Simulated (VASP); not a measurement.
# CrB2 (P6/mmm) in VASP: single point with LDA

Aim: the single point of CrB2 with LDA.

All numbers are computed with VASP 6.6.1; they aren't measurements. Logs are shortened: lines on timing, memory, paths and dates and some standing lists are left out, and cuts for length are marked.

### Step 1. The cell of the first run

It takes space group P6/mmm (No. 191, hexagonal). Conventional cell: a = 2.970 Å, b = 2.970 Å, c = 3.070 Å, α = 90.00°, β = 90.00°, γ = 120.00°. Within 3.1 Å of Cr (site symmetry 6/mmm) lie 12 B at 2.30 Å and 8 Cr at 2.97 to 3.07 Å. Within 2.4 Å of B (site symmetry -6m2) lie 3 B at 1.71 Å and 6 Cr at 2.30 Å.

### Step 2. Single point, LDA, collinear spin, antiferromagnetic start

The input, INCAR:

```
ALGO     = Normal         # electronic algorithm
EDIFF    = 1E-7           # SCF threshold, eV
ENCUT    = 520            # plane-wave cutoff, eV
GGA      = CA             # functional
ISIF     = 2              # what is computed and relaxed
ISMEAR   = -1             # smearing method
ISPIN    = 2              # spin polarisation
LASPH    = True           # aspherical terms in the spheres
LCHARG   = False          # write CHGCAR
LMAXMIX  = 4              # l up to which the mixer works
LORBIT   = 11             # projections on sites
LREAL    = False          # projectors in reciprocal space
LWAVE    = False          # write WAVECAR
MAGMOM   = 1.2 -1.2 0 0 0 0 # initial moments
NBANDS   = 31             # bands
NELM     = 150            # most SCF steps
PREC     = Accurate       # precision mode
SIGMA    = 0.05           # smearing width, eV
```

The input, KPOINTS:

```
k-points
0
Gamma
  14 7 12
```

The input, POSCAR:

```
CrB2
1.0
    2.9700000000      0.0000000000      0.0000000000
   -2.9700000000      5.1441908984      0.0000000000
    0.0000000000      0.0000000000      3.0700000000
Cr B
2 4
Direct
    0.0000000000      0.0000000000      0.0000000000
    0.0000000000      0.5000000000      0.0000000000
    0.3333333333      0.3333333334      0.5000000000
    0.3333333333      0.8333333333      0.5000000000
    0.6666666667      0.1666666666      0.5000000000
    0.6666666667      0.6666666666      0.5000000000
```

Potentials or basis: VASP PAW LDA potentials, release 64 (Cr_pv, B).

Launch:

```bash
$ cat potpaw_LDA.64/Cr_pv/POTCAR potpaw_LDA.64/B/POTCAR > POTCAR
$ mpirun -np 1 vasp_std > vasp.out
```

OUTCAR:

```text
EDIFF = 1E-7
   ENCUT = 520
   GGA = CA
   ISIF = 2
   ISMEAR = -1
   ISPIN = 2
   LASPH = True
   LORBIT = 11
   LREAL = False
   NELM = 150
   PREC = Accurate

 ion  position               nearest neighbor table
   1  0.000  0.000  0.000-   5 2.30   5 2.30   4 2.30   5 2.30   4 2.30   5 2.30   4 2.30   4 2.30
                             6 2.30   6 2.30   3 2.30   3 2.30   2 2.97   2 2.97   2 2.97   2 2.97
   2  0.000  0.500  0.000-   3 2.30   6 2.30   3 2.30   6 2.30   4 2.30   4 2.30   6 2.30   6 2.30
                             3 2.30   3 2.30   5 2.30   5 2.30   1 2.97   1 2.97   1 2.97   1 2.97
   3  0.333  0.333  0.500-   6 1.71   5 1.71   5 1.71   2 2.30   2 2.30   2 2.30   2 2.30   1 2.30
                             1 2.30
   4  0.333  0.833  0.500-   5 1.71   6 1.71   6 1.71   2 2.30   2 2.30   1 2.30   1 2.30   1 2.30
                             1 2.30
   5  0.667  0.167  0.500-   4 1.71   3 1.71   3 1.71   1 2.30   1 2.30   1 2.30   1 2.30   2 2.30
                             2 2.30
   6  0.667  0.667  0.500-   3 1.71   4 1.71   4 1.71   2 2.30   2 2.30   2 2.30   2 2.30   1 2.30
                             1 2.30

  LATTYP: Found a simple orthorhombic cell.
 ALAT       =     2.9700000000
 B/A-ratio  =     1.0336700337
 C/A-ratio  =     1.7320508075

  Lattice vectors:

 A1 = (  -2.9700000000,   0.0000000000,   0.0000000000)
 A2 = (   0.0000000000,   0.0000000000,   3.0700000000)
 A3 = (   0.0000000000,   5.1441908984,   0.0000000000)

Analysis of symmetry for initial positions (statically):
=====================================================================
 Subroutine PRICEL returns following result:

  LATTYP: Found a hexagonal cell.
 ALAT       =     2.9700000000
 C/A-ratio  =     1.0336700337

  Lattice vectors:

 A1 = (   2.9700000000,   0.0000000000,   0.0000000000)
 A2 = (  -1.4850000000,   2.5720954492,   0.0000000000)
 A3 = (   0.0000000000,   0.0000000000,   3.0700000000)

   2 primitive cells build up your supercell.

 Routine SETGRP: Setting up the symmetry group for a
 simple orthorhombic supercell.

 Subroutine GETGRP returns: Found  8 space group operations
 (whereof  8 operations were pure point group operations)
 out of a pool of  8 trial point group operations.

The static configuration has the point symmetry D_2h.

Analysis of symmetry for dynamics (positions and initial velocities):
=====================================================================
 Subroutine PRICEL returns following result:

  LATTYP: Found a hexagonal cell.
 ALAT       =     2.9700000000
 C/A-ratio  =     1.0336700337

  Lattice vectors:

 A1 = (   2.9700000000,   0.0000000000,   0.0000000000)
 A2 = (  -1.4850000000,   2.5720954492,   0.0000000000)
 A3 = (   0.0000000000,   0.0000000000,   3.0700000000)

   2 primitive cells build up your supercell.

 Routine SETGRP: Setting up the symmetry group for a
 simple orthorhombic supercell.

 Subroutine GETGRP returns: Found  8 space group operations
 (whereof  8 operations were pure point group operations)
 out of a pool of  8 trial point group operations.

The dynamic configuration has the point symmetry D_2h.

Analysis of structural, dynamic, and magnetic symmetry:
=====================================================================
 Subroutine PRICEL returns following result:

  LATTYP: Found a hexagonal cell.
 ALAT       =     2.9700000000
 C/A-ratio  =     1.0336700337

  Lattice vectors:

 A1 = (   2.9700000000,   0.0000000000,   0.0000000000)
 A2 = (  -1.4850000000,   2.5720954492,   0.0000000000)
 A3 = (   0.0000000000,   0.0000000000,   3.0700000000)

   2 primitive cells build up your supercell.

 Routine SETGRP: Setting up the symmetry group for a
 simple orthorhombic supercell.

 Subroutine GETGRP returns: Found  8 space group operations
 (whereof  8 operations were pure point group operations)
 out of a pool of  8 trial point group operations.

The overall configuration has the point symmetry D_2h.

 Subroutine INISYM returns: Found  8 space group operations
 (whereof  8 operations are pure point group operations),
 and found     2 'primitive' translations

----------------------------------------------------------------------------------------

                                     Primitive cell

  volume of cell :      23.4521

  direct lattice vectors                    reciprocal lattice vectors
     2.970000000  0.000000000  0.000000000     0.336700337  0.194394030  0.000000000
    -1.485000000  2.572095449  0.000000000     0.000000000  0.388788060  0.000000000
     0.000000000  0.000000000  3.070000000     0.000000000  0.000000000  0.325732899

  length of vectors
     2.970000000  2.970000000  3.070000000     0.388788060  0.388788060  0.325732899

  position of ions in fractional coordinates (direct lattice)
     0.000000000  0.000000000  0.000000000
     0.333333333  0.666666667  0.500000000
     0.666666667  0.333333333  0.500000000

  ion indices of the primitive-cell ions
   primitive index   ion index
                 1           1
                 2           4
                 3           5

----------------------------------------------------------------------------------------

 KPOINTS: k-points

Automatic generation of k-mesh.
 Grid dimensions read from file:
 generate k-points for:   14    7   12

 Generating k-lattice:

  Cartesian coordinates                     Fractional coordinates (reciprocal lattice)
     0.024050024  0.013885288  0.000000000     0.071428571  0.000000000  0.000000000
     0.000000000  0.027770576  0.000000000     0.000000000  0.142857143  0.000000000
     0.000000000  0.000000000  0.027144408     0.000000000  0.000000000  0.083333333

  Length of vectors
     0.027770576  0.027770576  0.027144408

  Shift w.r.t. Gamma in fractional coordinates (k-lattice)
     0.000000000  0.000000000  0.000000000

 Subroutine IBZKPT returns following result:
 ===========================================

 Found    224 irreducible k-points:

 Following reciprocal coordinates:
            Coordinates               Weight
  0.000000  0.000000  0.000000      1.000000
  0.071429  0.000000  0.000000      4.000000
  0.142857 -0.000000  0.000000      4.000000
  0.214286 -0.000000  0.000000      4.000000
  0.285714 -0.000000  0.000000      4.000000
  0.357143 -0.000000  0.000000      4.000000
[... 16 lines left out ...]
  0.142857  0.285714  0.000000      4.000000
  0.214286  0.285714  0.000000      2.000000
 [... further k-points ...]
   k-points           NKPTS =    224   k-points in BZ     NKDIM =    224   number of bands    NBANDS=     31
   number of dos      NEDOS =    301   number of ions     NIONS =      6
   total plane-waves  NPLWV =  27648
   dimension x,y,z NGX =    24 NGY =   48 NGZ =   24
   dimension x,y,z NGXF=    48 NGYF=   96 NGZF=   48
   ions per type =               2   4
   NGX,Y,Z   is equivalent  to a cutoff of  13.43, 13.43, 13.00 a.u.
   NGXF,Y,Z  is equivalent  to a cutoff of  26.87, 26.87, 25.99 a.u.
 SYSTEM =  unknown system
   PREC   = accura    normal or accurate (medium, high low for compatibility)
   ISTART =      0    job   : 0-new  1-cont  2-samecut
   ICHARG =      2    charge: 1-file 2-atom 10-const
   ISPIN  =      2    spin polarized calculation?
   LNONCOLLINEAR =      F non collinear calculations
   LSORBIT =      F    spin-orbit coupling
   LASPH  =      T    aspherical Exc in radial PAW
   ENCUT  =  520.0 eV  38.22 Ry    6.18 a.u.   5.52 11.04  5.71*2*pi/ulx,y,z
   NELM   =    150;   NELMIN=  2; NELMDL= -5     # of ELM steps
   EDIFF  = 0.1E-06   stopping-criterion for ELM
   LREAL  =      F    real-space projection
   EDIFFG = 0.1E-05   stopping-criterion for IOM
   NSW    =      0    number of steps for IOM
   IBRION =     -1    ionic relax: 0-MD 1-quasi-New 2-CG
   NFREE  =      0    steps in history (QN), initial steepest desc. (CG)
   ISIF   =      2    stress and relaxation
   ISYM   =      2    0-nonsym 1-usesym 2-fastsym
   POTIM  = 0.5000    time-step for ionic-motion
   TEBEG  =    0.0;   TEEND  =   0.0 temperature during run
   PSTRESS=    0.0 pullay stress
   NELECT =      36.0000    total number of electrons
   NUPDOWN=      -1.0000    fix difference up-down
   EMIN   =  10.00;   EMAX   =-10.00  energy-range for DOS
   EFERMI =   0.00;   METHOD = LEGACY
   ISMEAR =    -1;   SIGMA  =   0.05  broadening in eV -4-tet -1-fermi 0-gaus
   EFERMI_NEDOS =   21; number of points for ismear=-14 and -15
   IALGO  =     38    algorithm
   IMIX   =      4    mixing-type and parameters
     AMIX     =   0.40;   BMIX     =  1.00
     AMIX_MAG =   1.60;   BMIX_MAG =  1.00
  volume/ion in A,a.u.               =       7.82        52.75
  Fermi-wavevector in a.u.,A,eV,Ry     =   1.498897  2.832504 30.568090  2.246691
  Thomas-Fermi vector in A             =   2.610596
   LORBIT       =     11    0 simple, 1 ext, 2 COOP (PROOUT), +10 PAW based schemes
   GGA     = CA    functional components
   LHFCALC =     F    Hartree Fock is set to
   AEXX    =    0.0000 exact exchange contribution
   IVDW    =     0    specifies the selected vdW correction
   LEPSILON=     F    determine dielectric tensor
   LRPA    =     F    only Hartree local field effects (RPA)
 spin polarized calculation
  energy-cutoff  :      520.00
  volume of cell :       46.90
 maximum number of plane-waves:      1292
 NGX is ok and might be reduce to    24
   NGX = 11   NGY = 23   NGZ = 11

 number of electron      35.9999983 magnetization      -0.0000000

 number of electron      35.9999983 magnetization       0.0000000

 Free energy of the ion-electron system (eV)
  ---------------------------------------------------
  ext. energy  EPLUGINS =         0.00000000
  ---------------------------------------------------
  free energy    TOTEN  =       -53.17103264 eV

  energy without entropy =      -53.13983356  energy(sigma->0) =      -53.15543310

 E-fermi :  10.3702     XC(G=0): -13.3960

 val. band max:       10.3694061976   @ k =   0.0000   0.2857   0.3333
 cond. band min:      10.3807403827   @ k =  -0.4286   0.4286   0.0000
 fundamental gap:      0.0113341852
 Fermi energy:        10.3702108091

 spin component 1

 k-point     1 :       0.0000    0.0000    0.0000
  band No.  band energies     occupation
      1     -33.2249      1.00000
      2     -33.2213      1.00000
      3     -33.1183      1.00000
      4     -32.3709      1.00000
      5     -32.2629      1.00000
      6     -32.1687      1.00000
[... 781 lines left out ...]
     29      18.2291      0.00000
     30      18.3554      0.00000

 [... further k-points ...]

 spin component 2

 k-point     1 :       0.0000    0.0000    0.0000
  band No.  band energies     occupation
      1     -33.2249      1.00000
      2     -33.2213      1.00000
      3     -33.1183      1.00000
      4     -32.3709      1.00000
      5     -32.2629      1.00000
      6     -32.1687      1.00000
[... 781 lines left out ...]
     29      18.2291      0.00000
     30      18.3554      0.00000

 [... further k-points ...]

 [bands above 30 left out]

------------------------ aborting loop because EDIFF is reached ----------------------------------------

  FORCE on cell =-STRESS in cart. coord.  units (eV):
  Direction    XX          YY          ZZ          XY          YZ          ZX
  --------------------------------------------------------------------------------------
  -------------------------------------------------------------------------------------
  Total       -5.2283099     -5.6197087     -5.9252448      0.0000000      0.0000000      0.0000000
  in kB     -178.5911772   -191.9607692   -202.3974217      0.0000000      0.0000000      0.0000000
  external PRESSURE =    -190.9831227 kB  Pullay stress =       0.0000000 kB

 VOLUME and BASIS-vectors are now :
 -----------------------------------------------------------------------------
  energy-cutoff  :      520.00
  volume of cell :       46.90
      direct lattice vectors                 reciprocal lattice vectors
     2.970000000  0.000000000  0.000000000     0.336700337  0.194394030  0.000000000
    -2.970000000  5.144190898  0.000000000     0.000000000  0.194394030  0.000000000
     0.000000000  0.000000000  3.070000000     0.000000000  0.000000000  0.325732899

 POSITION                                       TOTAL-FORCE (eV/Angst)
 -----------------------------------------------------------------------------------
      0.00000      0.00000      0.00000         0.000000      0.000000     -0.000000
     -1.48500      2.57210      0.00000        -0.000000      0.000000     -0.000000
     -0.00000      1.71473      1.53500        -0.000000      0.000987      0.000000
     -1.48500      4.28683      1.53500        -0.000000      0.000987      0.000000
      1.48500      0.85737      1.53500         0.000000     -0.000987     -0.000000
      0.00000      3.42946      1.53500         0.000000     -0.000987      0.000000
 -----------------------------------------------------------------------------------
    total drift:                               -0.000000      0.000000      0.000000

  FREE ENERGIE OF THE ION-ELECTRON SYSTEM (eV)
  ---------------------------------------------------
  free  energy   TOTEN  =       -53.1710326384 eV

  energy  without entropy=      -53.1398335557  energy(sigma->0) =      -53.15543310

 total charge

# of ion       s       p       d       tot
------------------------------------------
    1        0.270   6.344   4.380  10.994
    2        0.270   6.344   4.380  10.994
    3        0.680   1.344   0.000   2.024
    4        0.680   1.344   0.000   2.024
    5        0.680   1.344   0.000   2.024
    6        0.680   1.344   0.000   2.024
--------------------------------------------------
tot          3.259  18.066   8.760  30.086

 magnetization (x)

# of ion       s       p       d       tot
------------------------------------------
    1        0.008   0.010   0.951   0.969
    2       -0.008  -0.010  -0.951  -0.969
    3        0.001   0.006   0.000   0.007
    4       -0.001  -0.006   0.000  -0.007
    5       -0.001  -0.006   0.000  -0.007
    6        0.001   0.006   0.000   0.007
--------------------------------------------------
tot          0.000   0.000   0.000   0.000
```

Wall time 4.5 min (1 thread of Intel Xeon 6975P-C (Granite Rapids), shared host); peak memory 0.5 GiB.

Results:

```yaml
Free_energy: -53.1710 eV
Pressure: -19.1 GPa
Band_gap_on_the_k_mesh: zero (filled and empty bands overlap)
Net_moment: 0.00 μB per cell
Site_moments: Cr +0.97, -0.97; B +0.01, -0.01 (each value once) μB
Valence_electrons_inside_the_program's_atomic_spheres: Cr 10.99; B 2.02
```

Levels at points of the mesh, in eV from the Fermi level:
Spin up:
```csv
k point,band 15,band 16,band 17,band 18,band 19,band 20,band 21,band 22
"(0.00, 0.00, 0.00)",-2.99,-2.78,-0.70,-0.15,0.05,0.36,1.02,2.30
"(0.50, 0.00, 0.00)",-3.52,-3.30,-0.69,-0.36,0.16,0.51,0.88,1.36
"(0.00, 0.00, 0.50)",-1.78,-1.38,-1.30,-0.99,-0.99,-0.31,0.61,0.93
"(0.50, 0.00, 0.50)",-4.43,-4.39,-0.05,0.36,0.69,1.15,2.27,2.39
```
Spin down:
| k point | band 15 | band 16 | band 17 | band 18 | band 19 | band 20 | band 21 | band 22 |
| --- | --- | --- | --- | --- | --- | --- | --- | --- |
| (0.00, 0.00, 0.00) | -2.99 | -2.78 | -0.70 | -0.15 | 0.05 | 0.36 | 1.02 | 2.30 |
| (0.50, 0.00, 0.00) | -3.52 | -3.30 | -0.69 | -0.36 | 0.16 | 0.51 | 0.88 | 1.36 |
| (0.00, 0.00, 0.50) | -1.78 | -1.38 | -1.30 | -0.99 | -0.99 | -0.31 | 0.61 | 0.93 |
| (0.50, 0.00, 0.50) | -4.43 | -4.39 | -0.05 | 0.36 | 0.69 | 1.15 | 2.27 | 2.39 |

Caveat: the cell stands under tension; the antiferromagnetic order is the one typed at the start, and another may lie lower.
